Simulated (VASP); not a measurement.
A run of VASP 6.6.1 is set up as follows.

INCAR

```
SYSTEM = SrSn2As2
PREC = Accurate ; ENCUT = 520
EDIFF = 1E-6 ; ISMEAR = 0
SIGMA = 0.01 ; LREAL = .FALSE.
LASPH = .TRUE. ; NELM = 100
ALGO = Normal ; ISIF = 2
LWAVE = .FALSE. ; LCHARG = .TRUE.
GGA = PS ; LELF = .TRUE.
LVHAR = .TRUE. ; NBANDS = 32
```

KPOINTS

```
regular mesh
0
G
  5 5 5
  0 0 0
```

Contents of POSCAR:

```
SrSn2As2
1.0
    2.1296610668      1.2295601209      9.0258997466
   -2.1296610668      1.2295601209      9.0258997466
    0.0000000000     -2.4591212549      9.0258997466
Sr Sn As
1 2 2
Direct
    0.0000000000      0.0000000000      0.0000000000
    0.2086000000      0.2086000000      0.2086000000
    0.7914000000      0.7914000000      0.7914000000
    0.4073600000      0.4073600000      0.4073600000
    0.5926400000      0.5926400000      0.5926400000
```

Potentials or basis: VASP PAW PBE potentials, release 64 (Sr_sv, Sn_d, As).

Run with:

```bash
$ cat potpaw_PBE.64/Sr_sv/POTCAR potpaw_PBE.64/Sn_d/POTCAR potpaw_PBE.64/As/POTCAR > POTCAR
$ mpirun -np 1 vasp_std > vasp.out
```

Problem. Predict the largest force.

Solution. 0.114 eV/Å.

Problem. What does it give for the pressure?

Solution. -2.0 GPa.

Problem. Estimate the band gap on the k mesh.

Solution. 0.12 eV, indirect (least direct gap 0.13 eV).

Stress tensor (GPa, compression positive):
```
-1.87  0.00  0.00
 0.00 -1.87  0.00
 0.00  0.00 -2.37
```

Caveat: the PAW data sets were made with another functional, which shifts forces and pressure a little; spin-orbit coupling is left out, which moves the levels of the heavy elements. A k mesh can miss the band edges.

The PBEsol single point behind this (5 atoms in its input) took 6.3 min of wall time on one MPI rank of AMD EPYC 7R13 (Zen 3). The host was shared with other jobs, which can slow a run.
